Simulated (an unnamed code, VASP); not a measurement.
# GaAs: VASP beside the unnamed code

Aim: how closely do two programs agree when they are given the same cell, functional and k mesh? Of the first pair: The structure shown is the start of the unnamed-code relaxation below; VASP solves that cell, so the two are compared at the walk's first step.

Main program and level: unnamed code; plane waves, with VASP 6.6.1 beside it; r2SCAN.

### Step 1. Starting point

The structure is orthorhombic, space group Imm2 (No. 44). The conventional cell has a = 3.926 Å, b = 4.007 Å, c = 5.689 Å, α = 90.00°, β = 90.00°, γ = 90.00°. Ga has 4 As at 2.43 to 2.45 Å nearest. Nearest to As lie 4 Ga at 2.43 to 2.45 Å. Farther neighbours are not listed.

### Step 2. The unnamed code: relaxation, r2SCAN

The unnamed code runs on its PAW soft_1 files.

The two programs are compared at the cell with which this relaxation starts, whose forces are those of its first step.

The input, input.yaml:

```yaml
crystal:
  lattice:
    - [-0.0285794652, 2.8048156156, 2.8447346396]
    - [2.8048156156, -0.0285794652, 2.8447346396]
    - [2.7762361505, 2.7762361505, 0.0]
  atoms:
    - { symbol: Ga, position: [0.0006737869, 0.0006737869, -0.0006737869] }
    - { symbol: As, position: [0.7493262131, 0.7493262131, 0.7506737869] }
  conventional_axes: [[0, 0, 1], [1, -1, 0], [1, 1, -1]]
kpoints:
  mp_grid: { grid: [16, 16, 16] }
hamiltonian:
  xc: r2scan
  pseudopotentials: { kind: paw, paw: { folder: soft_1 } }
scf:
  occupations: { method: gaussian, width: 0.02 }
output:
  forces: true
  stress: true
  eigenvalues: true
relax:
  adjacent_minimum: "off"
  f_tol: 0.001
  max_steps: 60
  cell: { stress_tol: 0.01, fix: [a, angles] }
```

Command:

```bash
> dft run input.yaml --threads 4 --pin off --max-ram 10240MiB --backend cpu --events-out ev --progress --plain --runs-dir out
```

Numbers of over 12 decimals in the logs are rounded to 6 here.

What it wrote:

```text
Engine: dft, aarch64-unknown-linux-gnu
Pseudopotentials: kind: paw
Pseudopotential: Ga, paw, valence charge 13, recommended cutoff 500 eV (meta_gga), soft_1/Ga.paw
Pseudopotential: As, paw, valence charge 15, recommended cutoff 500 eV (meta_gga), soft_1/As.paw
Functional definition: r2SCAN
  parameter k0 = 0.174
  parameter k1 = 0.065
  parameter a1 = 4.9479
  exchange = r2scan_x(k0 = k0, k1 = k1, a1 = a1)
  correlation = r2scan_c
Crystal: 2 atoms, lattice volume = 44.754 Å³
Basis set: ecut = 500 eV, 1135 PW (Γ), exchange–correlation on 120×120×120 points (64 copies of the dense FFT grid, shifted against one another)
Bands: 18, of which v1, the nominal top of the filled ones, is band 14 counted from 1 (13 counted from 0)
Symmetry: 4 space group operations
Space group: Imm2 (ITA 44), of the structure as read, at distance tolerance 3.6e-5 Å
k-points: 621 of 4096 (time reversal used)
Non-local potential: Ga, projectors of the file, l = 0: 2, l = 1: 2, l = 2: 3, l = 3: 1
Non-local potential: As, projectors of the file, l = 0: 2, l = 1: 2, l = 2: 3, l = 3: 1
PAW form: soft (Blöchl's): semilocal exchange-correlation on the pseudo side does not see the compensation charge
PAW frozen core: Ga, regenerated for the run's functional (the file was generated under x = pbe(κ = 0.804, μ = 0.219515), c = pbe(β = 0.066725))
PAW frozen core: As, regenerated for the run's functional (the file was generated under x = pbe(κ = 0.804, μ = 0.219515), c = pbe(β = 0.066725))
PAW one-centre angular grid: Ga, 590 points (default); XC on 160 Gauss nodes
PAW one-centre angular grid: As, 590 points (default); XC on 160 Gauss nodes
Initial density: superposition of atomic densities (chi_scale 0.1, normalization cell, long waves kept (reshape's long-wave potential 0.00 eV rms))
Initial wavefunctions: pseudopotential atomic-orbital guess
Functional: x = r2scan, c = r2scan; τ floored in thin density (d = 2e-4 eV/Å³)
iter 1 solved again at ethr=2.02e-3 eV; its pass at ethr=3.10e-3 eV (dr2=5.66e-1 eV) is discarded
SCF iter   1: F=—  HF=-8655.762913 eV  |F-HF|=—  |Δ(HF+E_count)|=         —  Δρ=4.93e-2  dr2=5.69e-1  dr2_τ=5.82e-3  ethr=2.02e-3  ⟨swp⟩=1.0  Hψ=68996  notcnv=0
preconditioner: auto → none  [insulator: Δε(μ)=0.825 eV  Ē_g=16.629 eV  σ=0.020 eV  W_gap=1.00  n_scr=14 (ndim 8)  ℏωp=23.5 eV  f_vac=0.000  D(μ)=0.00/eV (n_scr^D=0)  ε∞_Penn≈3.0]
SCF iter   2: F=—  HF=-8655.761275 eV  |F-HF|=—  |Δ(HF+E_count)|=   1.64e-3  Δρ=2.16e-2  dr2=1.07e-1  dr2_τ=6.57e-4  ethr=2.02e-3  ⟨swp⟩=3.2  Hψ=19415  notcnv=0
SCF iter   3: F=—  HF=-8655.776462 eV  |F-HF|=—  |Δ(HF+E_count)|=   1.52e-2  Δρ=7.32e-3  dr2=1.34e-2  dr2_τ=1.46e-4  ethr=3.81e-4  ⟨swp⟩=2.1  Hψ=19309  notcnv=0
SCF iter   4: F=—  HF=-8655.765859 eV  |F-HF|=—  |Δ(HF+E_count)|=   1.06e-2  Δρ=8.02e-4  dr2=1.09e-4  dr2_τ=3.83e-6  ethr=4.79e-5  ⟨swp⟩=3.0  Hψ=20818  notcnv=0
SCF iter   5: F=—  HF=-8655.765899 eV  |F-HF|=—  |Δ(HF+E_count)|=   3.95e-5  Δρ=3.05e-4  dr2=1.63e-5  dr2_τ=4.94e-7  ethr=3.90e-7  ⟨swp⟩=2.0  Hψ=19952  notcnv=0
SCF iter   6: F=—  HF=-8655.765908 eV  |F-HF|=—  |Δ(HF+E_count)|=   9.68e-6  Δρ=5.61e-5  dr2=6.36e-7  dr2_τ=1.12e-8  ethr=5.82e-8  ⟨swp⟩=2.8  Hψ=19529  notcnv=0
SCF iter   7: F=-8655.765909 eV  HF=-8655.765909 eV  |F-HF|=1.83e-8  |Δ(HF+E_count)|=   5.34e-7  Δρ=8.95e-6  dr2=2.90e-8  dr2_τ=1.04e-9  ethr=3.57e-10  ⟨swp⟩=6.2  Hψ=52664  notcnv=0
SCF 1 converged in 7 iterations: F = -8655.765909 eV  dr2 = 2.90e-8
  greatest PAW one-centre occupation: 0.999 electrons in one spin orbital (limit 2), on the As atom at site 1 (counted from 0), in its partial waves of l = 2
relax step   1: F+E_penalty+E_count = -8655.76590893 eV  Δ(F+E_penalty+E_count) = +0.000e0 eV  max|allowed force component| = 7.800e-2 eV/Å  Δτ_max = 0.0000 Å  P = +1.211 GPa  Ω = 44.754 Å³  fix = [a, alpha, beta, gamma]  reactions: a +3.045 GPa  (7 SCF iters, dr2 threshold 1.00e-7 eV, accepted)
[...]
relax step   2: F+E_penalty+E_count = -8655.76646114 eV  Δ(F+E_penalty+E_count) = -5.522e-4 eV  max|allowed force component| = 1.627e-2 eV/Å  Δτ_max = 0.0033 Å  P = +0.880 GPa  Ω = 44.939 Å³  energy of the carried Pulay correction = -4.698e-5 eV  fix = [a, alpha, beta, gamma]  reactions: a +2.656 GPa  (5 SCF iters, dr2 threshold 2.00e-7 eV, accepted)
[...]
relax step   3: F+E_penalty+E_count = -8655.76647844 eV  Δ(F+E_penalty+E_count) = -1.731e-5 eV  max|allowed force component| = 1.097e-3 eV/Å  Δτ_max = 0.0006 Å  P = +0.861 GPa  Ω = 44.948 Å³  energy of the carried Pulay correction = -4.937e-5 eV  fix = [a, alpha, beta, gamma]  reactions: a +2.590 GPa  (4 SCF iters, dr2 threshold 1.65e-8 eV, accepted)
[...]
relax step   4: F+E_penalty+E_count = -8655.76647893 eV  Δ(F+E_penalty+E_count) = -4.905e-7 eV  max|allowed force component| = 3.569e-5 eV/Å  Δτ_max = 0.0001 Å  P = +0.863 GPa  Ω = 44.947 Å³  energy of the carried Pulay correction = -4.899e-5 eV  fix = [a, alpha, beta, gamma]  reactions: a +2.589 GPa  (5 SCF iters, dr2 threshold 7.52e-11 eV, accepted)
[...]
relax step   5: F+E_penalty+E_count = -8655.76652901 eV  Δ(F+E_penalty+E_count) = -5.007e-5 eV  max|allowed force component| = 3.738e-5 eV/Å  Δτ_max = 0.0000 Å  P = +0.864 GPa  Ω = 44.947 Å³  fix = [a, alpha, beta, gamma]  reactions: a +2.590 GPa  stress off target by 1.45e-3 GPa on what of the cell is left free  SCF on the basis re-selected at this cell (its energy is not comparable with the rows above)  (6 SCF iters)
basis re-selected at this cell: Δ(F+E_penalty+E_count) = -5.007e-5 eV, ΔP = +0.001 GPa vs the last step (what re-selecting the basis moved, of the pressure what is left beyond the Pulay correction that the steps carried, after the strain that the cell walked since its last selection, with what the two solves' SCF thresholds leave and, on support functions, any second-order correction that the steps lacked; it is no m [...]
SCF converged after 6 iterations
Free energy (F): -8655.766529 eV
Harris-Foulkes:  -8655.766529 eV  (|F-HF|=5.46e-12)
Internal energy: -8655.766529 eV  (E = F + TS)
E sigma→0 (E₀):  -8655.766529 eV
Fermi energy:    8.330572 eV
--- Per-component energies (eV) ---
  E_band       = -336.843232
  E_kinetic    = 209.128784
  E_local      = -3653.086684  (includes V_loc(G=0)·N_el)
  E_nonlocal   = -484.144127
  E_hartree    = 2132.908889
  E_xc         = -123.726528
  E_vxc        = -136.166475  (∫ρ·V_xc dr)
  E_paw        = -4031.194792  (= ΣΔE_a)
  E_vpaw       = -545.525977  (= ΣTr[D̂ρ^β])
  E_aug_tail   = 0.000053  (compensation charges beyond the density's cutoff)
  E_vtau       = 7.133416  (kinetic-family band-sum trace: ∫τ·v_τ [+ j·A + Jᵃ·Aᵃ] dr)
  E_ewald      = -2703.541663
  E_core_change = -2.110460  (= ΣΔE_core)
  E_smearing   = -0.000000  (= −TS)
  E_closure    = 0.000000  (closes the sum)
  Σ components = -8655.766529   (vs F -8655.766529, Δ=0.00e0)
--- Forces (eV/Å), atoms counted from 1 ---
  atom   1  Ga    -0.00000000    -0.00000000     0.00003767
  atom   2  As     0.00000000     0.00000000    -0.00003708
  max |Σ_I F_I| component: 5.88e-7 eV/Å
--- Stress (GPa, compression-positive) ---
        1.295088       1.294723       0.000000
        1.294723       1.295088       0.000000
        0.000000       0.000000       0.001451
  P = ⅓ Tr σ = 0.8639 GPa (8.639 kbar)
--- Band table (eV; the first three rows and the last of 621) ---
  k-point 0: bands = [... 10 lower, -5.4977, 7.6638, 7.6968, 7.8700, 8.7911, 11.6698, 11.8528, 11.9021]
  k-point 1: bands = [... 10 lower, -5.4476, 7.0425, 7.6306, 7.6719, 9.3094, 11.7760, 11.9311, 12.0169]
  k-point 2: bands = [... 10 lower, -5.2997, 5.9003, 7.4589, 7.4746, 9.7013, 12.0500, 12.1698, 12.4696]
  k-point 620: bands = [... 10 lower, -2.8993, 0.6644, 4.9134, 5.1644, 9.4918, 9.9224, 18.6221, 18.7241]
--- Relaxed structure (4 steps of the walk, 4 accepted, 1 SCFs on fresh bases) ---
  F+E_penalty+E_count = -8655.76652901 eV   max|allowed force component| = 3.738e-5 eV/Å   (the final SCF, on the basis selected at the relaxed cell)
  cell:  # Å, volume = 44.9468 Å³
    - [-0.028853, 2.805089, 2.856419]
    - [2.805089, -0.028853, 2.856419]
    - [2.776236, 2.776236, 4.8796141311906206e-11]
  atoms:
    - { symbol: Ga, position: [0.00136667, 0.00136667, -0.00136667] }
    - { symbol: As, position: [0.748633, 0.748633, 0.751367] }
```

Wall time 5 min (4 threads of Arm Neoverse N1, shared host); peak memory 1.1 GiB.

### Step 3. VASP: single point, r2SCAN, start cell, pair 1

The same cell, functional, mesh and smearing now go to VASP, with its own data sets.

Lines of VASP's logs that name or quote its potential files are left out.

The input, INCAR:

```
SYSTEM = GaAs
PREC = Accurate
ENCUT = 440
EDIFF = 1E-06
NELM = 120
ISMEAR = 0
SIGMA = 0.02
LREAL = .FALSE.
ALGO = Normal
METAGGA = R2SCAN
LASPH = .TRUE.
NBANDS = 15
LORBIT = 11
LWAVE = .FALSE.
LCHARG = .FALSE.
ISIF = 2
GGA_COMPAT = .FALSE.
EFERMI = MIDGAP
LMIXTAU = .TRUE.
KPAR = 2
```

The input, POSCAR:

```
GaAs
1.0
   -0.0285790000      2.8048160000      2.8447350000
    2.8048160000     -0.0285790000      2.8447350000
    2.7762360000      2.7762360000      0.0000000000
Ga As
1 1
Direct
    0.0006737007      0.0006737007      0.9993262990
    0.7493260356      0.7493260356      0.7506736945
```

The input, KPOINTS:

```
Automatic mesh
0
Gamma
16 16 16
0 0 0
```

The projector-augmented-wave data sets are Ga_d and As (PBE family, release 64).

Command:

```bash
> mpirun -np 2 vasp_std
```

What it wrote:

```text
[banner, memory and clock lines left out]
running    2 mpi-ranks, on    1 nodes
 distrk:  each k-point on    1 cores,    2 groups
 distr:  one band on    1 cores,    1 groups

 POSCAR found type information on POSCAR GaAs
 POSCAR found :  2 types and       2 ions
|                                                                             |
|               ----> ADVICE to this user running VASP <----                  |
|                                                                             |
|     You enforced a specific xc type in the INCAR file but a different       |
|     [... a line on the potential file left out ...]
|     I HOPE YOU KNOW WHAT YOU ARE DOING!                                     |
|                                                                             |

 LDA part: xc-table for (None), standard interpolation
 POSCAR, INCAR and KPOINTS ok, starting setup
 FFT: planning ... GRIDC
 FFT: planning ... GRID_SOFT
 FFT: planning ... GRID
 WAVECAR not read
 entering main loop
       N       E                     dE             d eps       ncg     rms          rms(c)
DAV:   1     0.587638974985E+02    0.58764E+02   -0.85848E+03 19061   0.155E+03
DAV:   2    -0.230089597589E+02   -0.81773E+02   -0.78410E+02 21150   0.300E+02
DAV:   3    -0.290344565874E+02   -0.60255E+01   -0.60065E+01 22718   0.677E+01
DAV:   4    -0.291229047815E+02   -0.88448E-01   -0.88430E-01 22609   0.921E+00
DAV:   5    -0.291241777594E+02   -0.12730E-02   -0.12730E-02 23792   0.974E-01    0.321E+00
DAV:   6    -0.269952038551E+02    0.21290E+01   -0.56284E-01 21578   0.150E+01    0.197E+00
DAV:   7    -0.270860808062E+02   -0.90877E-01   -0.30053E-01 20681   0.667E+00    0.881E-01
DAV:   8    -0.270226916599E+02    0.63389E-01   -0.13428E-01 18826   0.443E+00    0.357E-01
DAV:   9    -0.269440626404E+02    0.78629E-01   -0.23424E-01 18721   0.403E+00    0.230E-01
DAV:  10    -0.269606480764E+02   -0.16585E-01   -0.82617E-02 18742   0.239E+00    0.722E-02
DAV:  11    -0.270439954718E+02   -0.83347E-01   -0.44949E-02 18644   0.172E+00    0.624E-02
DAV:  12    -0.270432742443E+02    0.72123E-03   -0.93888E-04 25693   0.265E-01    0.302E-02
DAV:  13    -0.270465657773E+02   -0.32915E-02   -0.87455E-04 19547   0.292E-01    0.139E-02
DAV:  14    -0.270470791091E+02   -0.51333E-03   -0.33826E-04 21675   0.209E-01    0.483E-03
DAV:  15    -0.270471448793E+02   -0.65770E-04   -0.74638E-05 20352   0.968E-02    0.699E-03
DAV:  16    -0.270471579130E+02   -0.13034E-04   -0.20678E-06 25504   0.134E-02    0.439E-03
DAV:  17    -0.270471645005E+02   -0.65875E-05   -0.87619E-07 15496   0.972E-03    0.161E-03
DAV:  18    -0.270471683503E+02   -0.38498E-05   -0.18434E-06 19553   0.134E-02    0.351E-04
DAV:  19    -0.270471684723E+02   -0.12200E-06   -0.36684E-08 11527   0.169E-03
   1 F= -.27047168E+02 E0= -.27047168E+02  d E =0.000000E+00
```

[end of part 1 of 2]

[Lines on the potential files, build, host, timing and source positions are cut from VASP's logs without a mark.]

[Logs are printed without paths, hosts, clocks, repeated set-up lines and the standing remarks that a program may print on its own settings, such as how far it seeks lower states.]

[Hosts, paths, dates, database ids (printed as entryN), source tags and the programs' standing remarks are cut or masked in the printed files.]

[VASP runs that did not converge can be left out without a line of their own.]
